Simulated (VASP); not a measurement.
# Ag3Pt4 in VASP: a series of runs

One slab, Ag3Pt4, is run at these levels: LDA, PBE; tasks: work function.

Program: VASP 6.6.1. These are calculated values, not measurements. Logs are shortened: lines on timing, memory, paths and dates and some standing lists are left out, and cuts for length are marked.

**1. Starting point**

The cell holds a slab with vacuum, 7 atoms: a = 2.795 Å, b = 2.795 Å, c = 29.239 Å, α = 90.00°, β = 90.00°, γ = 120.00°.

**2. Work function, LDA**

File INCAR:

```
PREC = Accurate
ENCUT = 520
EDIFF = 1E-6
ISMEAR = -1
SIGMA = 0.05
LREAL = False
LASPH = True
NELM = 60
ALGO = Fast
ISIF = 2
LWAVE = False
LCHARG = True
LDIPOL = True
IDIPOL = 3
DIPOL = 0.5 0.5 0.500
GGA = CA
LELF = True
LVHAR = True
LVACPOTAV = True
```

File KPOINTS:

```
Automatic mesh
0
Gamma
  8 8 1
```

File POSCAR:

```
Ag3Pt4
1.0
    2.7953457527      0.0000000000      0.0000000000
   -1.3976728764      2.4208404343      0.0000000000
    0.0000000000      0.0000000000     29.2394945589
Pt Ag
4 3
Direct
    0.3333333333      0.6666666667      0.2565023819
    0.0000000000      0.0000000000      0.4188341273
    0.6666666667      0.3333333333      0.5811658727
    0.3333333333      0.6666666667      0.7434976181
    0.6666666667      0.3333333333      0.3376682546
    0.3333333333      0.6666666667      0.5000000000
    0.0000000000      0.0000000000      0.6623317454
```

Potentials or basis: VASP PAW LDA potentials, release 64 (Pt, Ag).

On the command line:

```sh
> cat potpaw_LDA.64/Pt/POTCAR potpaw_LDA.64/Ag/POTCAR > POTCAR
> mpirun -np 1 vasp_std > vasp.out
```

OUTCAR:

```text
PREC = Accurate
   ENCUT = 520
   EDIFF = 1E-6
   ISMEAR = -1
   LREAL = False
   LASPH = True
   NELM = 60
   ISIF = 2
   GGA = CA

 ion  position               nearest neighbor table
   1  0.333  0.667  0.257-   5 2.87   5 2.87   5 2.87
   2  0.000  0.000  0.419-   6 2.87   5 2.87   6 2.87   5 2.87   6 2.87   5 2.87
   3  0.667  0.333  0.581-   6 2.87   7 2.87   6 2.87   7 2.87   7 2.87   6 2.87
   4  0.333  0.667  0.743-   7 2.87   7 2.87   7 2.87
   5  0.667  0.333  0.338-   1 2.87   2 2.87   1 2.87   2 2.87   2 2.87   1 2.87
   6  0.333  0.667  0.500-   3 2.87   2 2.87   3 2.87   2 2.87   2 2.87   3 2.87
   7  0.000  0.000  0.662-   4 2.87   3 2.87   4 2.87   3 2.87   4 2.87   3 2.87

  LATTYP: Found a hexagonal cell.
 ALAT       =     2.7953457527
 C/A-ratio  =    10.4600636721

  Lattice vectors:

 A1 = (   2.7953457527,   0.0000000000,   0.0000000000)
 A2 = (  -1.3976728764,   2.4208404343,   0.0000000000)
 A3 = (   0.0000000000,   0.0000000000,  29.2394945589)

Analysis of symmetry for initial positions (statically):
=====================================================================
 Subroutine PRICEL returns:
 Original cell was already a primitive cell.

 Routine SETGRP: Setting up the symmetry group for a
 hexagonal supercell.

 Subroutine GETGRP returns: Found 12 space group operations
 (whereof  6 operations were pure point group operations)
 out of a pool of 24 trial point group operations.

The static configuration has the point symmetry C_3v.
 The point group associated with its full space group is D_3d.

Analysis of symmetry for dynamics (positions and initial velocities):
=====================================================================
 Subroutine PRICEL returns:
 Original cell was already a primitive cell.

 Routine SETGRP: Setting up the symmetry group for a
 hexagonal supercell.

 Subroutine GETGRP returns: Found 12 space group operations
 (whereof  6 operations were pure point group operations)
 out of a pool of 24 trial point group operations.

The dynamic configuration has the point symmetry C_3v.
 The point group associated with its full space group is D_3d.

 Subroutine INISYM returns: Found 12 space group operations
 (whereof  6 operations are pure point group operations),
 and found     1 'primitive' translations

----------------------------------------------------------------------------------------

                                     Primitive cell

  volume of cell :     197.8662

  direct lattice vectors                    reciprocal lattice vectors
     2.795345753  0.000000000  0.000000000     0.357737500  0.206539842  0.000000000
    -1.397672876  2.420840434  0.000000000     0.000000000  0.413079683  0.000000000
     0.000000000  0.000000000 29.239494559     0.000000000  0.000000000  0.034200318

  length of vectors
     2.795345753  2.795345753 29.239494559     0.413079683  0.413079683  0.034200318

  position of ions in fractional coordinates (direct lattice)
     0.333333333  0.666666667  0.256502382
     0.000000000  0.000000000  0.418834127
     0.666666667  0.333333333  0.581165873
     0.333333333  0.666666667  0.743497618
     0.666666667  0.333333333  0.337668255
     0.333333333  0.666666667  0.500000000
     0.000000000  0.000000000  0.662331745

  ion indices of the primitive-cell ions
   primitive index   ion index
                 1           1
                 2           2
                 3           3
                 4           4
                 5           5
                 6           6
                 7           7

----------------------------------------------------------------------------------------

 KPOINTS: Automatic mesh

Automatic generation of k-mesh.
 Grid dimensions read from file:
 generate k-points for:    8    8    1

 Generating k-lattice:

  Cartesian coordinates                     Fractional coordinates (reciprocal lattice)
     0.044717187  0.025817480  0.000000000     0.125000000 -0.000000000  0.000000000
     0.000000000  0.051634960  0.000000000     0.000000000  0.125000000  0.000000000
     0.000000000  0.000000000  0.034200318     0.000000000  0.000000000  1.000000000

  Length of vectors
     0.051634960  0.051634960  0.034200318

  Shift w.r.t. Gamma in fractional coordinates (k-lattice)
     0.000000000  0.000000000  0.000000000

 Subroutine IBZKPT returns following result:
 ===========================================

 Found     10 irreducible k-points:

 Following reciprocal coordinates:
            Coordinates               Weight
  0.000000  0.000000  0.000000      1.000000
  0.125000  0.000000  0.000000      6.000000
  0.250000  0.000000  0.000000      6.000000
  0.375000  0.000000  0.000000      6.000000
  0.500000  0.000000  0.000000      3.000000
  0.125000  0.125000  0.000000      6.000000
  0.250000  0.125000  0.000000     12.000000
  0.375000  0.125000  0.000000     12.000000
  0.250000  0.250000  0.000000      6.000000
  0.375000  0.250000  0.000000      6.000000
   k-points           NKPTS =     10   k-points in BZ     NKDIM =     10   number of bands    NBANDS=     43
   number of dos      NEDOS =    301   number of ions     NIONS =      7
   total plane-waves  NPLWV = 129024
   dimension x,y,z NGX =    24 NGY =   24 NGZ =  224
   dimension x,y,z NGXF=    48 NGYF=   48 NGZF=  448
   ions per type =               4   3
   NGX,Y,Z   is equivalent  to a cutoff of  14.27, 14.27, 12.74 a.u.
   NGXF,Y,Z  is equivalent  to a cutoff of  28.55, 28.55, 25.47 a.u.
 SYSTEM =  unknown system
   PREC   = accura    normal or accurate (medium, high low for compatibility)
   ISTART =      0    job   : 0-new  1-cont  2-samecut
   ICHARG =      2    charge: 1-file 2-atom 10-const
   ISPIN  =      1    spin polarized calculation?
   LNONCOLLINEAR =      F non collinear calculations
   LSORBIT =      F    spin-orbit coupling
   LASPH  =      T    aspherical Exc in radial PAW
   ENCUT  =  520.0 eV  38.22 Ry    6.18 a.u.   5.20  5.20 54.37*2*pi/ulx,y,z
   NELM   =     60;   NELMIN=  2; NELMDL= -5     # of ELM steps
   EDIFF  = 0.1E-05   stopping-criterion for ELM
   LREAL  =      F    real-space projection
   EDIFFG = 0.1E-04   stopping-criterion for IOM
   NSW    =      0    number of steps for IOM
   IBRION =     -1    ionic relax: 0-MD 1-quasi-New 2-CG
   NFREE  =      0    steps in history (QN), initial steepest desc. (CG)
   ISIF   =      2    stress and relaxation
   ISYM   =      2    0-nonsym 1-usesym 2-fastsym
   POTIM  = 0.5000    time-step for ionic-motion
   TEBEG  =    0.0;   TEEND  =   0.0 temperature during run
   PSTRESS=    0.0 pullay stress
   NELECT =      73.0000    total number of electrons
   NUPDOWN=      -1.0000    fix difference up-down
   EMIN   =  10.00;   EMAX   =-10.00  energy-range for DOS
   EFERMI =   0.00;   METHOD = LEGACY
   ISMEAR =    -1;   SIGMA  =   0.05  broadening in eV -4-tet -1-fermi 0-gaus
   EFERMI_NEDOS =   21; number of points for ismear=-14 and -15
   IALGO  =     68    algorithm
   IMIX   =      4    mixing-type and parameters
     AMIX     =   0.40;   BMIX     =  1.00
     AMIX_MAG =   1.60;   BMIX_MAG =  1.00
  volume/ion in A,a.u.               =      28.27       190.75
  Fermi-wavevector in a.u.,A,eV,Ry     =   1.174155  2.218830 18.757521  1.378639
  Thomas-Fermi vector in A             =   2.310556
   LORBIT       =      0    0 simple, 1 ext, 2 COOP (PROOUT), +10 PAW based schemes
   GGA     = CA    functional components
   LHFCALC =     F    Hartree Fock is set to
   AEXX    =    0.0000 exact exchange contribution
   IVDW    =     0    specifies the selected vdW correction
   LEPSILON=     F    determine dielectric tensor
   LRPA    =     F    only Hartree local field effects (RPA)
 non-spin polarized calculation
 RMM-DIIS sequential band-by-band and
  energy-cutoff  :      520.00
  volume of cell :      197.87
 maximum number of plane-waves:      5365
 NGX is ok and might be reduce to    24
   NGX = 11   NGY = 11   NGZ =109

 number of electron      73.0000009 magnetization

 dipolmoment           0.000000      0.000000     -0.000000 electrons x Angstroem

 Free energy of the ion-electron system (eV)
  ---------------------------------------------------
  ext. energy  EPLUGINS =         0.00000000
  ---------------------------------------------------
  free energy    TOTEN  =       -39.93447128 eV

  energy without entropy =      -39.88069629  energy(sigma->0) =      -39.90758378

 E-fermi :   2.5406     XC(G=0):  -8.0796

 val. band max:        2.5404270830   @ k =   0.2500   0.1250   0.0000
 cond. band min:       2.5584741023   @ k =   0.2500   0.1250   0.0000
 fundamental gap:      0.0180470194
 Fermi energy:         2.5405794845

 k-point     1 :       0.0000    0.0000    0.0000
  band No.  band energies     occupation
      1      -5.9436      2.00000
      2      -5.4994      2.00000
      3      -4.8280      2.00000
      4      -4.6518      2.00000
      5      -3.8407      2.00000
      6      -3.6723      2.00000
[... 35 lines left out ...]
     42       2.7883      0.01400
     43       3.0948      0.00003

 k-point     2 :       0.1250    0.0000    0.0000
  band No.  band energies     occupation
      1      -5.4347      2.00000
      2      -4.9978      2.00000
      3      -4.3195      2.00000
      4      -4.1332      2.00000
      5      -3.4599      2.00000
      6      -3.2863      2.00000
[... 35 lines left out ...]
     42       4.0734      0.00000
     43       4.6450      0.00000

 k-point     3 :       0.2500    0.0000    0.0000
  band No.  band energies     occupation
      1      -4.2203      2.00000
      2      -3.8981      2.00000
      3      -3.3402      2.00000
      4      -3.2402      2.00000
      5      -3.0666      2.00000
      6      -2.8441      2.00000
[... 275 lines left out ...]
      6      -2.4660      2.00000
[... 35 lines left out ...]
     42       8.5049      0.00000
     43       9.5966      0.00000

 k-point    10 :       0.3750    0.2500    0.0000
  band No.  band energies     occupation
      1      -3.0027      2.00000
      2      -2.7169      2.00000
      3      -2.6994      2.00000
      4      -2.5466      2.00000
      5      -2.5180      2.00000
      6      -2.4844      2.00000
[... 35 lines left out ...]
     42       8.1417      0.00000
     43       8.2851      0.00000

------------------------ aborting loop because EDIFF is reached ----------------------------------------

  FORCE on cell =-STRESS in cart. coord.  units (eV):
  Direction    XX          YY          ZZ          XY          YZ          ZX
  --------------------------------------------------------------------------------------
  -------------------------------------------------------------------------------------
  Total      -11.2262099    -11.2262099     -6.2567011      0.0000000      0.0000000      0.0000000
  in kB      -90.9017371    -90.9017371    -50.6622453      0.0000000      0.0000000      0.0000000
  external PRESSURE =     -77.4885731 kB  Pullay stress =       0.0000000 kB

 VOLUME and BASIS-vectors are now :
 -----------------------------------------------------------------------------
  energy-cutoff  :      520.00
  volume of cell :      197.87
      direct lattice vectors                 reciprocal lattice vectors
     2.795345753  0.000000000  0.000000000     0.357737500  0.206539842  0.000000000
    -1.397672876  2.420840434  0.000000000     0.000000000  0.413079683  0.000000000
     0.000000000  0.000000000 29.239494559     0.000000000  0.000000000  0.034200318

 POSITION                                       TOTAL-FORCE (eV/Angst)
 -----------------------------------------------------------------------------------
     -0.00000      1.61389      7.50000         0.000000     -0.000000      0.475952
      0.00000      0.00000     12.24650        -0.000000      0.000000      0.039345
      1.39767      0.80695     16.99300         0.000000     -0.000000     -0.039345
     -0.00000      1.61389     21.73949        -0.000000     -0.000000     -0.475952
      1.39767      0.80695      9.87325        -0.000000     -0.000000     -0.081866
     -0.00000      1.61389     14.61975         0.000000      0.000000      0.000000
      0.00000      0.00000     19.36625         0.000000      0.000000      0.081866
 -----------------------------------------------------------------------------------
    total drift:                                0.000000     -0.000000     -0.000000

  FREE ENERGIE OF THE ION-ELECTRON SYSTEM (eV)
  ---------------------------------------------------
  free  energy   TOTEN  =       -39.9344712833 eV

  energy  without entropy=      -39.8806962860  energy(sigma->0) =      -39.90758378

 vacuum level on the upper side and lower side of the slab         8.674         8.674
```

Run time: 89 s. Hardware: 1 thread of Intel Xeon 6975P-C (Granite Rapids), shared host; peak memory 0.29 GiB.

Results:

```yaml
Free_energy: -39.9345 eV
Largest_force: 0.476 eV/Å
Band_gap_on_the_k_mesh: none (metal or under the smearing width)
Work_function_of_the_upper_face: 6.13 eV
Work_function_of_the_lower_face: 6.13 eV
```

Forces in eV/Å, atoms in the order of the input:
```
Pt   0.000  0.000  0.476
Pt   0.000  0.000  0.039
Pt   0.000  0.000 -0.039
Pt   0.000  0.000 -0.476
Ag   0.000  0.000 -0.082
Ag   0.000  0.000  0.000
Ag   0.000  0.000  0.082
```

The run has no spin-orbit coupling, so splittings on Pt are missing.

[end of part 1 of 2]
